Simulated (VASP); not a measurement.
# BAs in VASP: notebook, part 2 of 2

VASP 6.6.1.

**6. Single point, PBE**

INCAR reads:

```
PREC = Accurate ; ENCUT = 500
EDIFF = 1E-6 ; ISMEAR = -1
SIGMA = 0.02 ; LREAL = False
LASPH = True ; NELM = 120
ALGO = Normal ; ISIF = 2
LWAVE = False ; LCHARG = False
GGA = PE ; NBANDS = 11
GGA_COMPAT = False
```

KPOINTS reads:

```
Automatic mesh
0
Gamma
  8 8 8
```

POSCAR reads:

```
BAs
1.0
    0.0119425000      2.3885000000      2.3885000000
    2.3885000000      0.0119425000      2.3885000000
    2.4004425000      2.4004425000      0.0000000000
B As
1 1
Direct
    0.0000000000      0.0000000000      0.0000000000
    0.2500000000      0.2500000000      0.2500000000
```

Potentials or basis: VASP PAW PBE potentials, release 64 (B, As).

Run with:

```console
$ cat potpaw_PBE.64/B/POTCAR potpaw_PBE.64/As/POTCAR > POTCAR
$ mpirun -np 1 vasp_std > vasp.out
```

OUTCAR:

```text
PREC = Accurate
   ENCUT = 500
   EDIFF = 1E-6
   ISMEAR = -1
   LREAL = False
   LASPH = True
   NELM = 120
   ISIF = 2
   GGA = PE

 ion  position               nearest neighbor table
   1  0.000  0.000  0.000-   2 2.06   2 2.06   2 2.08   2 2.08
   2  0.250  0.250  0.250-   1 2.06   1 2.06   1 2.08   1 2.08

  LATTYP: Found a body centered orthorhombic cell.
 ALAT       =     3.3609598483
 B/A-ratio  =     1.0100502513
 C/A-ratio  =     1.4213201632

  Lattice vectors:

 A1 = (   2.3885000000,   0.0119425000,  -2.3885000000)
 A2 = (  -2.3885000000,  -0.0119425000,  -2.3885000000)
 A3 = (   0.0119425000,   2.3885000000,   2.3885000000)

Analysis of symmetry for initial positions (statically):
=====================================================================
 Subroutine PRICEL returns:
 Original cell was already a primitive cell.

 Routine SETGRP: Setting up the symmetry group for a
 body centered orthorhombic supercell.

 Subroutine GETGRP returns: Found  4 space group operations
 (whereof  4 operations were pure point group operations)
 out of a pool of  8 trial point group operations.

The static configuration has the point symmetry C_2v.

[... 164 lines left out ...]
 fundamental gap:      1.1741436997
 Fermi energy:         6.6034233265

 k-point     1 :       0.0000    0.0000    0.0000
  band No.  band energies     occupation
      1      -9.2746      2.00000
      2       6.1180      2.00000
      3       6.1262      2.00000
      4       6.1377      2.00000
      5       9.3042      0.00000
      6       9.3916      0.00000
      7       9.5039      0.00000
      8      10.8275      0.00000
      9      15.7119      0.00000
     10      19.0775      0.00000
     11      19.0791      0.00000
[... 309 lines left out ...]
 k-point    24 :       0.2500    0.0000    0.1250
  band No.  band energies     occupation
      1      -8.3404      2.00000
      2       2.1736      2.00000
      3       4.2114      2.00000
      4       4.4958      2.00000
      5       8.9431      0.00000
      6      10.9340      0.00000
      7      11.9821      0.00000
      8      12.6308      0.00000
      9      16.3020      0.00000
     10      18.4705      0.00000
     11      19.0539      0.00000

 [... further k-points ...]
[... 5 lines left out ...]
  --------------------------------------------------------------------------------------
  -------------------------------------------------------------------------------------
  Total        0.5875427      0.5875427      0.5849432     -0.2916751      0.0000000     -0.0000000
  in kB       34.5426078     34.5426078     34.3897814    -17.1480627      0.0000000     -0.0000000
  external PRESSURE =      34.4916657 kB  Pullay stress =       0.0000000 kB

 VOLUME and BASIS-vectors are now :
 -----------------------------------------------------------------------------
  energy-cutoff  :      500.00
  volume of cell :       27.25
      direct lattice vectors                 reciprocal lattice vectors
     0.011942500  2.388500000  2.388500000    -0.210388345  0.210388345  0.209336404
     2.388500000  0.011942500  2.388500000     0.210388345 -0.210388345  0.209336404
     2.400442500  2.400442500  0.000000000     0.208294929  0.208294929 -0.209336404

 POSITION                                       TOTAL-FORCE (eV/Angst)
 -----------------------------------------------------------------------------------
      0.00000      0.00000      0.00000         0.000000      0.000000      0.076351
      1.20022      1.20022      1.19425        -0.000000     -0.000000     -0.076351
 -----------------------------------------------------------------------------------
    total drift:                               -0.000000     -0.000000     -0.000070

  FREE ENERGIE OF THE ION-ELECTRON SYSTEM (eV)
  ---------------------------------------------------
  free  energy   TOTEN  =       -11.4024798841 eV

  energy  without entropy=      -11.4024798841  energy(sigma->0) =      -11.40247988
```

OSZICAR:

```text
N       E                     dE             d eps       ncg     rms          rms(c)
DAV:   1     0.115743549287E+02    0.11574E+02   -0.37244E+03  2098   0.629E+02
DAV:   2    -0.113674285406E+02   -0.22942E+02   -0.22109E+02  2783   0.103E+02
DAV:   3    -0.120410495634E+02   -0.67362E+00   -0.67220E+00  2609   0.164E+01
DAV:   4    -0.120427311823E+02   -0.16816E-02   -0.16815E-02  2294   0.947E-01
DAV:   5    -0.120427337589E+02   -0.25766E-05   -0.25765E-05  2557   0.395E-02    0.493E+00
DAV:   6    -0.114684694939E+02    0.57426E+00   -0.15825E+00  2252   0.511E+00    0.240E+00
DAV:   7    -0.114088173858E+02    0.59652E-01   -0.19370E-01  2456   0.216E+00    0.985E-01
DAV:   8    -0.114020153465E+02    0.68020E-02   -0.20407E-02  2366   0.810E-01    0.988E-02
DAV:   9    -0.114023172896E+02   -0.30194E-03   -0.77584E-04  2405   0.161E-01    0.590E-02
DAV:  10    -0.114024737249E+02   -0.15644E-03   -0.19267E-04  2175   0.846E-02    0.122E-02
DAV:  11    -0.114024797200E+02   -0.59950E-05   -0.54354E-06  2570   0.157E-02    0.105E-02
DAV:  12    -0.114024798841E+02   -0.16415E-06   -0.26848E-06  2222   0.898E-03
   1 F= -.11402480E+02 E0= -.11402480E+02  d E =-.287626E-12
```

stdout:

```text
POSCAR found type information on POSCAR B As
 POSCAR found :  2 types and       2 ions
 scaLAPACK will be used
 LDA part: xc-table for (Slater+PW92), standard interpolation
 POSCAR, INCAR and KPOINTS ok, starting setup
 FFT: planning ... GRIDC
 FFT: planning ... GRID_SOFT
 FFT: planning ... GRID
 WAVECAR not read
 entering main loop
```

Wall time 50 s (1 thread of Intel Xeon 8259CL, shared host); peak memory 0.17 GiB.

Results:

```yaml
Free_energy: -11.4025 eV
Pressure: 3.4 GPa
Largest_force: 0.076 eV/Å
Band_gap_on_the_k_mesh: 1.17 eV, indirect (least direct gap 3.17 eV)
```

Forces in eV/Å, atoms in the order of the input:
```
B    0.000  0.000  0.076
As   0.000  0.000 -0.076
```

Stress tensor (GPa, compression positive):
```
 3.45 -1.71  0.00
-1.71  3.45  0.00
 0.00  0.00  3.44
```

A k mesh can miss the band edges.

**7. Summary**

```csv
cell,gap on the mesh (eV),pressure (GPa),largest force (eV/Å)
"a = 3.378 Å, angles 60.0°, 2 atoms",1.19,3.4,-
"a = 3.378, b = 3.378, c = 3.361 Å, angles 60.2, 60.2, 60.3°, 2 atoms",1.17,3.4,0.08
"a = 3.378, b = 3.378, c = 3.369 Å, angles 60.1, 60.1, 60.2°, 2 atoms",1.18,3.4,0.04
"a = 3.378, b = 3.378, c = 3.386 Å, angles 59.9, 59.9, 59.8°, 2 atoms",1.18,3.4,0.04
"a = 3.378, b = 3.378, c = 3.395 Å, angles 59.8, 59.8, 59.7°, 2 atoms",1.17,3.4,0.08
```

Alike in all rows: task single point; level PBE; potentials or basis VASP PAW PBE potentials, release 64 (B, As); no spin polarisation; k mesh 8 × 8 × 8; cutoff (eV) 500; smearing fermi-dirac 0.02 eV.

Absolute energies hang on the potentials; compare differences alone.
